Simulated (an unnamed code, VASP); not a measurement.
# BAs in two plane-wave programs, part 2 of 2

One calculation is typed for both programs; each brings its own data sets. How far apart do they land? The cell is taken from a series of runs on this material, whose earlier steps may have relaxed, scaled, displaced or heated it; both programs get it as it stands.

VASP 6.6.1 and the unnamed code.

So far: Starting point; VASP: zone-centre phonons, PBE.

## 3. The unnamed code: zone-centre phonons, PBE

Level of this step: the unnamed code beside VASP: Kohn-Sham DFT, plane waves, PBE (unnamed code).

The unnamed code runs on its PAW soft_1 files.

The same cell, functional and mesh now go to the unnamed code, which takes its cutoff from its data sets.

Input file input.yaml:

```yaml
crystal:
  lattice:
    - [0.0, 2.4046637565, 2.4046637565]
    - [2.4046637565, 0.0, 2.4046637565]
    - [2.4046637565, 2.4046637565, 0.0]
  atoms:
    - { symbol: B, position: [0.0, 0.0, 0.0] }
    - { symbol: As, position: [0.25, 0.25, 0.25] }
kpoints:
  mp_grid: { grid: [12, 12, 12] }
hamiltonian:
  xc: pbe
  pseudopotentials: { kind: paw, paw: { folder: soft_1 } }
scf:
  occupations: { method: fixed }
output:
  eigenvalues: true
phonons:
  method: dfpt
  dielectric: true
  rigid_motions: translations
  raman: true
```

On the command line:

```console
$ dft run input.yaml --threads 8 --pin off --max-ram 16384MiB --backend cpu --events-out ev --progress --plain --runs-dir out
```

Numbers of over 12 decimals in the logs are rounded to 6 here.

Log:

```text
Engine: dft, x86_64-unknown-linux-gnu
Pseudopotentials: kind: paw
Pseudopotential: B, paw, valence charge 3, recommended cutoff 420 eV (normal), soft_1/B.paw
Pseudopotential: As, paw, valence charge 15, recommended cutoff 420 eV (normal), soft_1/As.paw
Functional definition: PBE
  parameter kappa = 0.804
  parameter beta = 0.066725
  exchange = pbe_x(kappa = kappa, mu = beta*pi^2/3)
  correlation = pbe_c(beta = beta)
Crystal: 2 atoms, lattice volume = 27.809 Å³
Basis set: ecut = 420 eV, 537 PW (Γ), exchange–correlation on 48×48×48 points (8 copies of the dense FFT grid, shifted against one another)
Bands: 13, of which v1, the nominal top of the filled ones, is band 9 counted from 1 (8 counted from 0)
Symmetry: 24 space group operations
k-points: 280 of 1728 (irreducible under 4 space group operations, time reversal used)
Non-local potential: B, projectors of the file, l = 0: 2, l = 1: 2, l = 2: 1
Non-local potential: As, projectors of the file, l = 0: 2, l = 1: 2, l = 2: 3, l = 3: 1
PAW form: soft (Blöchl's): semilocal exchange-correlation on the pseudo side does not see the compensation charge
PAW one-centre angular grid: B, 110 points (default); XC on 64 Gauss nodes
PAW one-centre angular grid: As, 590 points (default); XC on 64 Gauss nodes
Initial density: superposition of atomic densities (chi_scale 0.1, normalization cell, long waves kept (reshape's long-wave potential 0.00 eV rms))
Initial wavefunctions: pseudopotential atomic-orbital guess
Functional: x = pbe(κ = 0.804, μ = 0.219515), c = pbe(β = 0.066725)
SCF iter   1: F=—  HF=-5012.713308 eV  |F-HF|=—  |Δ(HF+E_count)|=         —  Δρ=7.54e-2  dr2=2.06e0  ethr=3.10e-3  ⟨swp⟩=4.4  Hψ=18511  notcnv=0  defer=302
preconditioner: auto → none  [insulator: Δε(μ)=1.740 eV  Ē_g=12.274 eV  n_scr=8 (ndim 8)  ℏωp=19.9 eV  f_vac=0.000  ε∞_Penn≈3.6]
SCF iter   2: F=—  HF=-5012.143663 eV  |F-HF|=—  |Δ(HF+E_count)|=   5.70e-1  Δρ=2.54e-2  dr2=1.58e-1  ethr=3.10e-3  ⟨swp⟩=2.5  Hψ=7966  notcnv=0  defer=438
SCF iter   3: F=—  HF=-5012.112718 eV  |F-HF|=—  |Δ(HF+E_count)|=   3.09e-2  Δρ=1.11e-2  dr2=2.32e-2  ethr=8.78e-4  ⟨swp⟩=2.4  Hψ=5690  notcnv=0  defer=521
SCF iter   4: F=—  HF=-5012.112468 eV  |F-HF|=—  |Δ(HF+E_count)|=   2.50e-4  Δρ=4.32e-3  dr2=4.04e-3  ethr=1.29e-4  ⟨swp⟩=2.9  Hψ=5954  notcnv=0  defer=541
SCF iter   5: F=—  HF=-5012.111792 eV  |F-HF|=—  |Δ(HF+E_count)|=   6.77e-4  Δρ=9.16e-4  dr2=1.66e-4  ethr=2.25e-5  ⟨swp⟩=3.0  Hψ=6719  notcnv=0  defer=545
SCF iter   6: F=—  HF=-5012.111813 eV  |F-HF|=—  |Δ(HF+E_count)|=   2.09e-5  Δρ=1.11e-4  dr2=2.23e-6  ethr=9.22e-7  ⟨swp⟩=3.0  Hψ=6620  notcnv=0  defer=515
SCF iter   7: F=—  HF=-5012.111814 eV  |F-HF|=—  |Δ(HF+E_count)|=   1.83e-6  Δρ=7.48e-6  dr2=1.07e-8  ethr=1.24e-8  ⟨swp⟩=2.0  Hψ=4760  notcnv=0
SCF iter   8: F=—  HF=-5012.111814 eV  |F-HF|=—  |Δ(HF+E_count)|=   2.06e-8  Δρ=5.23e-7  dr2=6.57e-11  ethr=1.00e-12  ⟨swp⟩=7.0  Hψ=24827  notcnv=0
SCF iter   9: F=-5012.111814 eV  HF=-5012.111814 eV  |F-HF|=1.82e-12  |Δ(HF+E_count)|=  4.18e-11  Δρ=5.29e-8  dr2=6.73e-13  ethr=1.00e-12  ⟨swp⟩=6.0  Hψ=15300  notcnv=0
SCF 1 converged in 9 iterations: F = -5012.111814 eV  dr2 = 6.73e-13
  greatest PAW one-centre occupation: 0.999 electrons in one spin orbital (limit 2), on the As atom at site 1 (counted from 0), in its partial waves of l = 2
NSCF: frozen V_eff on 1 k-points
DFPT response loops at Γ: preconditioner auto → none (the input reference at scf.mixing.eps_inf says where Resta's filter doesn't serve); β = 0.50; Broyden in place of MSR1
── the response to a field inside a basis, on 12×12×12 k-points: an SCF that follows is theirs, and a resumed run solves both again ──
Bands: 10, of which v1, the nominal top of the filled ones, is band 9 counted from 1 (8 counted from 0)
k-points: 182
Initial density: handed on by an earlier stage of this run
Initial wavefunctions: pseudopotential atomic-orbital guess (no wavefunctions were taken with the density)
Eigensolver: Dense (182 Hₖ)
SCF iter   1: F=—  HF=-5012.111093 eV  |F-HF|=—  |Δ(HF+E_count)|=         —  Δρ=1.13e-4  dr2=9.03e-7  ethr=1.00e-1
preconditioner: auto → none  [insulator: Δε(μ)=1.311 eV  Ē_g=9.573 eV  n_scr=8 (ndim 8)  ℏωp=19.9 eV  f_vac=0.001  ε∞_Penn≈5.3]
SCF iter   2: F=—  HF=-5012.111094 eV  |F-HF|=—  |Δ(HF+E_count)|=   1.06e-6  Δρ=6.15e-5  dr2=2.99e-7  ethr=5.02e-9
SCF iter   3: F=—  HF=-5012.111095 eV  |F-HF|=—  |Δ(HF+E_count)|=   4.56e-7  Δρ=1.19e-5  dr2=2.39e-8  ethr=1.66e-9
SCF iter   4: F=—  HF=-5012.111095 eV  |F-HF|=—  |Δ(HF+E_count)|=  7.01e-10  Δρ=2.52e-6  dr2=1.49e-9  ethr=1.33e-10
SCF iter   5: F=-5012.111095 eV  HF=-5012.111095 eV  |F-HF|=2.36e-11  |Δ(HF+E_count)|=  1.20e-10  Δρ=5.21e-7  dr2=4.15e-11  ethr=8.26e-12
SCF 1 converged in 5 iterations: F = -5012.111095 eV  dr2 = 4.15e-11
DFPT response loops at Γ: mixed as the last ones told, above
DFPT response loops at Γ: mixed as the last ones told, above
SCF converged after 9 iterations
Free energy (F): -5012.111814 eV
Harris-Foulkes:  -5012.111814 eV  (|F-HF|=1.82e-12)
Internal energy: -5012.111814 eV  (E = F + TS)
E sigma→0 (E₀):  -5012.111814 eV
Fermi energy:    10.388457 eV
--- Per-component energies (eV) ---
  E_band       = -222.733567
  E_kinetic    = 146.021876
  E_local      = -1972.481634  (includes V_loc(G=0)·N_el)
  E_nonlocal   = -384.211301
  E_hartree    = 1108.200407
  E_xc         = -103.044118
  E_vxc        = -112.234667  (∫ρ·V_xc dr)
  E_paw        = -2092.422419  (= ΣΔE_a)
  E_vpaw       = -116.228626  (= ΣTr[D̂ρ^β])
  E_aug_tail   = -0.000005  (compensation charges beyond the density's cutoff)
  E_ewald      = -1714.174620
  E_smearing   = -0.000000  (= −TS)
  E_closure    = 0.000000  (closes the sum)
  Σ components = -5012.111814   (vs F -5012.111814, Δ=0.00e0)
--- Band table (eV; the first three rows and the last of 280) ---
  k-point 0: bands = [... 5 lower, -4.8297, 10.3885, 10.3885, 10.3885, 13.6431, 13.6431, 13.6431, 14.8022]
  k-point 1: bands = [... 5 lower, -4.7178, 9.3576, 10.1752, 10.1752, 13.7547, 13.9245, 13.9245, 15.4693]
  k-point 2: bands = [... 5 lower, -4.3857, 7.4645, 9.7225, 9.7225, 13.5943, 14.5137, 14.5137, 16.8537]
  k-point 279: bands = [... 5 lower, -0.6068, 2.4289, 5.0302, 5.3202, 15.6488, 16.2166, 17.1596, 17.3075]
--- Phonons (Γ-DFPT): 2 representative perturbations + reference, on 280 of 1728 k-points (Σ response iterations 6) ---
  k mesh reduced under 4 symmetry operations, with k and −k counted as one. Each operation leaves every solved perturbation unchanged. A smaller set is not considered because the run solves the response to a homogeneous field
  ASR residual: 3.395e-5 → 0.000e0 eV/Å²; symmetrization residual: 4.581e-7 eV/Å²
  ASR residual per site (eV/Å²): 3.39e-5 1.02e-6
  Γ frequencies (cm⁻¹): 0.00 0.00 0.00 677.20 677.20 677.20
  ε∞ (high-frequency dielectric tensor):
        9.858625     0.000000     0.000000
        0.000000     9.858625     0.000000
        0.000000     0.000000     9.858625
  ε⁰ (static dielectric tensor: ions relaxed, cell fixed):
        9.938095     0.000000     0.000000
        0.000000     9.938095     0.000000
        0.000000     0.000000     9.938095
  ε⁰ − ε∞ (ionic part):
        0.079470     0.000000    -0.000000
        0.000000     0.079470    -0.000000
       -0.000000    -0.000000     0.079470
  softest optical mode at Γ: 677.20 cm⁻¹; the repairs (sum rule, projections) moved no ω² at Γ by more than (0.96 cm⁻¹)²
  Born effective charges Z* (e; rows j = field, columns β = displacement):
    site 0:
        -0.44111   -0.00000    0.00000
        -0.00000   -0.44111   -0.00000
         0.00000   -0.00000   -0.44111
    site 1:
         0.44111    0.00000   -0.00000
         0.00000    0.44111    0.00000
        -0.00000    0.00000    0.44111
  Z* charge neutrality: 1.047e-4 e pre-enforcement
  solved inside a basis spanned on kpoints, on 12×12×12 k-points transformed towards the longest dipole: ε∞ is read to err by 2.8e-2, Z* by 1.5e-2 e (field_mesh: kpoints solves on kpoints); Z* is corrected for what the basis lacks
  Raman tensors (in the event stream and the table raman_tensors.tsv): an entry may err by 6.2e-3 Å², one of the second-order susceptibility by 1.5e-2 pm/V (basis, points and sum rule); their sum over the sites missed zero by 1.654e-5 Å² ahead of its enforcement
  optical modes at Γ without the LO–TO term, one row a degenerate level:
      ω (cm⁻¹)  modes    IR ((D/Å)²/amu)  static Raman (Å⁴/amu)  depolarisation
        677.20      3             1.4256              1533.6144           0.750
  optical modes at Γ + LO–TO along q̂ = [1.0000, 0.0000, 0.0000]:
      ω (cm⁻¹)  modes    IR ((D/Å)²/amu)  static Raman (Å⁴/amu)  depolarisation
        677.20      2             0.9504              1022.4096           0.750
        679.93      1             0.4752               543.5193           0.750
  optical modes at Γ + LO–TO along q̂ = [0.0000, 1.0000, 0.0000]:
      ω (cm⁻¹)  modes    IR ((D/Å)²/amu)  static Raman (Å⁴/amu)  depolarisation
        677.20      2             0.9504              1022.4096           0.750
        679.93      1             0.4752               543.5193           0.750
  optical modes at Γ + LO–TO along q̂ = [0.0000, 0.0000, 1.0000]:
      ω (cm⁻¹)  modes    IR ((D/Å)²/amu)  static Raman (Å⁴/amu)  depolarisation
        677.20      2             0.9504              1022.4096           0.750
        679.93      1             0.4752               543.5193           0.750
```

The job ended after 38 s (8 threads of AMD EPYC 7B13 (Zen 3), shared host; peak memory 1.2 GiB).

In the SCF lines HF is the Harris–Foulkes energy and dr2 the Hartree energy of the density residual, in eV; the loop may stop once dr2 is under the threshold and the program's other checks hold. Hψ counts applications of the Hamiltonian.

## 4. Side by side

Known differences besides the potentials themselves: fixed occupations in the unnamed code, narrow Gaussian smearing in VASP; VASP's response is taken on the typed mesh, the unnamed code refines its own for the field response alone; the data sets hold 18 valence electrons in the unnamed code (on its PAW soft_1 files) and 8 in VASP; the cutoff is 420 eV in the unnamed code and 500 eV in VASP. Total energies have different zeros and are not compared.

The two programs side by side:

| quantity | unnamed code | VASP | difference |
| --- | --- | --- | --- |
| ε∞ xx | 9.86 | 9.88 | -0.21 % |
| ε∞ yy | 9.86 | 9.88 | -0.21 % |
| ε∞ zz | 9.86 | 9.88 | -0.21 % |
| Born charge of B1 (mean of the diagonal) (e) | -0.44 | -0.47 | +0.03 |
| Born charge of As2 (mean of the diagonal) (e) | 0.44 | 0.47 | -0.03 |
| optical mode 1 to 3 (cm⁻¹) | 677.2 | 681.9 | -0.69 % |

Modes are paired by rising frequency, not by their patterns, so a pair may set unlike modes beside each other; they are those without the splitting of longitudinal modes.

## 5. What came out

```json
{
 "r.m.s. difference of the optical zone-centre modes, each program's sorted by frequency (zone-centre phonons, PBE)": "4.7 cm⁻¹",
 "difference in optical mode 1 to 3 (zone-centre phonons, PBE)": "-0.7 %"
}
```

What this shows: The r.m.s. difference of the optical zone-centre modes, each program's sorted by frequency is 4.7 cm⁻¹ (zone-centre phonons, PBE). The data sets hold unlike numbers of valence electrons (18 in the unnamed code and 8 in VASP), so part of the differences may come from the potentials. Among the rows given in per cent, the largest difference of the zone-centre phonons, PBE pair is in optical mode 1 to 3, -0.7 %. How closely two codes agree says nothing of how well the functional describes the real material.

[Lines on the potential files, build, host, timing and source positions are cut from VASP's logs without a mark.]

[Logs are printed without paths, hosts, clocks, repeated set-up lines and the standing remarks that a program may print on its own settings, such as how far it seeks lower states.]

[Hosts, paths, dates, database ids (printed as entryN), source tags and the programs' standing remarks are cut or masked in the printed files.]

[VASP runs that did not converge can be left out without a line of their own.]
